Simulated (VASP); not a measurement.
# LiHF2 (R-3m) in VASP: single point with LDA

Aim: the single point of LiHF2 with LDA.

Program: VASP 6.6.1. These are calculated values, not measurements. Logs are shortened: lines on timing, memory, paths and dates and some standing lists are left out, and cuts for length are marked.

### 1 The cell of the first run

The structure is trigonal, space group R-3m (No. 166). The conventional cell has a = 2.883 Å, b = 2.883 Å, c = 13.018 Å, α = 90.00°, β = 90.00°, γ = 120.00°. Within 2.6 Å of Li (site symmetry -3m) lie 6 F at 1.96 Å. H (site symmetry -3m) has 2 F at 1.14 Å within 1.5 Å. Within 1.5 Å of F (site symmetry 3m) lie 1 H at 1.14 Å.

### 2 Single point, LDA

INCAR reads:

```
PREC     = Accurate       # precision mode
ENCUT    = 520            # plane-wave cutoff, eV
EDIFF    = 1E-6           # SCF threshold, eV
ISMEAR   = 0              # smearing method
SIGMA    = 0.01           # smearing width, eV
LREAL    = False          # projectors in reciprocal space
LASPH    = True           # aspherical terms in the spheres
NELM     = 100            # most SCF steps
ALGO     = Normal         # electronic algorithm
ISIF     = 2              # what is computed and relaxed
LWAVE    = False          # write WAVECAR
LCHARG   = False          # write CHGCAR
NBANDS   = 17             # bands
```

KPOINTS reads:

```
Automatic mesh
0
Gamma
  9 9 9
```

POSCAR reads:

```
LiHF2
1.0
    1.4415446583      0.8322761967      4.3393907200
   -1.4415446583      0.8322761967      4.3393907200
    0.0000000000     -1.6645523928      4.3393907201
Li H F
1 1 2
Direct
    0.0000000000      0.0000000000      0.0000000000
    0.5000000000      0.5000000000      0.5000000000
    0.4126445050      0.4126445050      0.4126445050
    0.5873554950      0.5873554950      0.5873554950
```

Potentials or basis: VASP PAW LDA potentials, release 64 (Li_sv, H, F).

Command:

```
> cat potpaw_LDA.64/Li_sv/POTCAR potpaw_LDA.64/H/POTCAR potpaw_LDA.64/F/POTCAR > POTCAR
> mpirun -np 1 vasp_std > vasp.out
```

OUTCAR:

```text
PREC = Accurate
   ENCUT = 520
   EDIFF = 1E-6
   ISMEAR = 0
   LREAL = False
   LASPH = True
   NELM = 100
   ISIF = 2

 ion  position               nearest neighbor table
   1  0.000  0.000  0.000-   4 1.96   3 1.96   4 1.96   4 1.96   3 1.96   3 1.96
   2  0.500  0.500  0.500-   3 1.14   4 1.14
   3  0.413  0.413  0.413-   2 1.14   1 1.96   1 1.96   1 1.96
   4  0.587  0.587  0.587-   2 1.14   1 1.96   1 1.96   1 1.96

  LATTYP: Found a trigonal (rhomboedric) cell.
 ALAT       =     4.6476925985
 COS(alpha) =     0.8075971919

  Lattice vectors:

 A1 = (   1.4415446583,   0.8322761967,   4.3393907200)
 A2 = (  -1.4415446583,   0.8322761967,   4.3393907200)
 A3 = (   0.0000000000,  -1.6645523928,   4.3393907201)

Analysis of symmetry for initial positions (statically):
=====================================================================
 Subroutine PRICEL returns:
 Original cell was already a primitive cell.

 Routine SETGRP: Setting up the symmetry group for a
 trigonal (rhombohedral) supercell.

 Subroutine GETGRP returns: Found 12 space group operations
 (whereof 12 operations were pure point group operations)
 out of a pool of 12 trial point group operations.

The static configuration has the point symmetry D_3d.

Analysis of symmetry for dynamics (positions and initial velocities):
=====================================================================
 Subroutine PRICEL returns:
 Original cell was already a primitive cell.

 Routine SETGRP: Setting up the symmetry group for a
 trigonal (rhombohedral) supercell.

 Subroutine GETGRP returns: Found 12 space group operations
 (whereof 12 operations were pure point group operations)
 out of a pool of 12 trial point group operations.

The dynamic configuration has the point symmetry D_3d.

 Subroutine INISYM returns: Found 12 space group operations
 (whereof 12 operations are pure point group operations),
 and found     1 'primitive' translations

----------------------------------------------------------------------------------------

                                     Primitive cell

  volume of cell :      31.2375

  direct lattice vectors                    reciprocal lattice vectors
     1.441544658  0.832276197  4.339390720     0.346850163  0.200254035  0.076815699
    -1.441544658  0.832276197  4.339390720    -0.346850163  0.200254035  0.076815699
     0.000000000 -1.664552393  4.339390720     0.000000000 -0.400508070  0.076815699

  length of vectors
[... 87 lines left out ...]
   LREAL  =      F    real-space projection
   EDIFFG = 0.1E-04   stopping-criterion for IOM
   NSW    =      0    number of steps for IOM
   IBRION =     -1    ionic relax: 0-MD 1-quasi-New 2-CG
   NFREE  =      0    steps in history (QN), initial steepest desc. (CG)
   ISIF   =      2    stress and relaxation
   ISYM   =      2    0-nonsym 1-usesym 2-fastsym
   POTIM  = 0.5000    time-step for ionic-motion
   TEBEG  =    0.0;   TEEND  =   0.0 temperature during run
   PSTRESS=    0.0 pullay stress
   NELECT =      18.0000    total number of electrons
   NUPDOWN=      -1.0000    fix difference up-down
   EMIN   =  10.00;   EMAX   =-10.00  energy-range for DOS
   EFERMI =   0.00;   METHOD = LEGACY
   ISMEAR =     0;   SIGMA  =   0.01  broadening in eV -4-tet -1-fermi 0-gaus
   EFERMI_NEDOS =   21; number of points for ismear=-14 and -15
   IALGO  =     38    algorithm
   IMIX   =      4    mixing-type and parameters
     AMIX     =   0.40;   BMIX     =  1.00
     AMIX_MAG =   1.60;   BMIX_MAG =  1.00
  volume/ion in A,a.u.               =       7.81        52.70
  Fermi-wavevector in a.u.,A,eV,Ry     =   1.362303  2.574380 25.250648  1.855870
  Thomas-Fermi vector in A             =   2.488805
   LORBIT       =      0    0 simple, 1 ext, 2 COOP (PROOUT), +10 PAW based schemes
   GGA     = CA    functional components
   LHFCALC =     F    Hartree Fock is set to
   AEXX    =    0.0000 exact exchange contribution
   IVDW    =     0    specifies the selected vdW correction
   LEPSILON=     F    determine dielectric tensor
   LRPA    =     F    only Hartree local field effects (RPA)
 non-spin polarized calculation
 Gauss-broadening in eV      SIGMA  =   0.01
  energy-cutoff  :      520.00
  volume of cell :       31.24
 maximum number of plane-waves:       865
   NGX = 17   NGY = 17   NGZ = 17

 number of electron      17.9999992 magnetization

 Free energy of the ion-electron system (eV)
  ---------------------------------------------------
  ext. energy  EPLUGINS =         0.00000000
  ---------------------------------------------------
  free energy    TOTEN  =       -19.82005585 eV

  energy without entropy =      -19.82005585  energy(sigma->0) =      -19.82005585

 E-fermi :  -2.6048     XC(G=0): -10.1868

 val. band max:       -2.6572085101   @ k =   0.4444   0.4444   0.3333
 cond. band min:       5.5545143329   @ k =   0.0000   0.0000   0.0000
 fundamental gap:      8.2117228430
 Fermi energy:        -2.6047821355

 k-point     1 :       0.0000    0.0000    0.0000
  band No.  band energies     occupation
      1     -41.8938      2.00000
      2     -23.5302      2.00000
      3     -21.9768      2.00000
      4      -8.5738      2.00000
      5      -3.0512      2.00000
      6      -3.0512      2.00000
[... 457 lines left out ...]
      4      -7.4645      2.00000
      5      -5.4766      2.00000
      6      -4.3789      2.00000
[... 9 lines left out ...]
     16      17.1125      0.00000
     17      21.0397      0.00000

 [... further k-points ...]

------------------------ aborting loop because EDIFF is reached ----------------------------------------

  FORCE on cell =-STRESS in cart. coord.  units (eV):
  Direction    XX          YY          ZZ          XY          YZ          ZX
  --------------------------------------------------------------------------------------
  -------------------------------------------------------------------------------------
  Total       -0.1058995     -0.1058995      0.0650682      0.0000000      0.0000000      0.0000000
  in kB       -5.4316150     -5.4316150      3.3373661      0.0000000      0.0000000      0.0000000
  external PRESSURE =      -2.5086213 kB  Pullay stress =       0.0000000 kB

 VOLUME and BASIS-vectors are now :
 -----------------------------------------------------------------------------
  energy-cutoff  :      520.00
  volume of cell :       31.24
      direct lattice vectors                 reciprocal lattice vectors
     1.441544658  0.832276197  4.339390720     0.346850163  0.200254035  0.076815699
    -1.441544658  0.832276197  4.339390720    -0.346850163  0.200254035  0.076815699
     0.000000000 -1.664552393  4.339390720     0.000000000 -0.400508070  0.076815699

 POSITION                                       TOTAL-FORCE (eV/Angst)
 -----------------------------------------------------------------------------------
      0.00000      0.00000      0.00000         0.000000      0.000000     -0.000000
      0.00000      0.00000      6.50909         0.000000      0.000000      0.000000
      0.00000      0.00000      5.37188         0.000000     -0.000000     -0.091251
      0.00000      0.00000      7.64629         0.000000      0.000000      0.091251
 -----------------------------------------------------------------------------------
    total drift:                                0.000000      0.000000     -0.000000

  FREE ENERGIE OF THE ION-ELECTRON SYSTEM (eV)
  ---------------------------------------------------
  free  energy   TOTEN  =       -19.8200558512 eV

  energy  without entropy=      -19.8200558512  energy(sigma->0) =      -19.82005585
```

OSZICAR:

```text
N       E                     dE             d eps       ncg     rms          rms(c)
DAV:   1     0.775191244336E+02    0.77519E+02   -0.94842E+03  2914   0.105E+03
DAV:   2    -0.173205223790E+02   -0.94840E+02   -0.92455E+02  3748   0.250E+02
DAV:   3    -0.209431132918E+02   -0.36226E+01   -0.36026E+01  3596   0.436E+01
DAV:   4    -0.210259380140E+02   -0.82825E-01   -0.82777E-01  3380   0.728E+00
DAV:   5    -0.210280555609E+02   -0.21175E-02   -0.21174E-02  3379   0.913E-01    0.621E+00
DAV:   6    -0.199113916785E+02    0.11167E+01   -0.20406E+00  2982   0.130E+01    0.199E+00
DAV:   7    -0.198456933967E+02    0.65698E-01   -0.90436E-02  3668   0.268E+00    0.124E+00
DAV:   8    -0.198199381323E+02    0.25755E-01   -0.43149E-02  3521   0.212E+00    0.163E-01
DAV:   9    -0.198200098230E+02   -0.71691E-04   -0.40602E-03  3191   0.547E-01    0.770E-02
DAV:  10    -0.198200452087E+02   -0.35386E-04   -0.17262E-04  3384   0.140E-01    0.207E-02
DAV:  11    -0.198200549074E+02   -0.96987E-05   -0.39166E-05  3689   0.511E-02    0.135E-02
DAV:  12    -0.198200558512E+02   -0.94380E-06   -0.55309E-06  3201   0.200E-02
   1 F= -.19820056E+02 E0= -.19820056E+02  d E =-.607015E-16
```

Run time: 77 s. Hardware: 1 thread of Intel Xeon Platinum 8375C at 2.90GHz (Ice Lake), shared host; peak memory 0.18 GiB.

Results:

* Free energy: -19.8201 eV
* Largest force: 0.091 eV/Å
* Band gap on the k mesh: 8.21 eV (least direct gap 8.43 eV)

Forces in eV/Å, atoms in the order of the input:
```
Li   0.000  0.000  0.000
H    0.000  0.000  0.000
F    0.000  0.000 -0.091
F    0.000  0.000  0.091
```

Levels at points of the mesh, in eV from the valence-band top:
| k point | band 7 | band 8 | band 9 | band 10 | band 11 | band 12 |
| --- | --- | --- | --- | --- | --- | --- |
| (0.00, 0.00, 0.00) | -0.33 | -0.22 | -0.22 | 8.21 | 12.95 | 17.18 |

Caveat: the cutoff is under 1.25 times the usual one of these potentials, so pressure, stress and relaxed cells hold a basis-set (Pulay) error; an odd mesh through Γ misses points on the zone boundary, where band edges can lie.
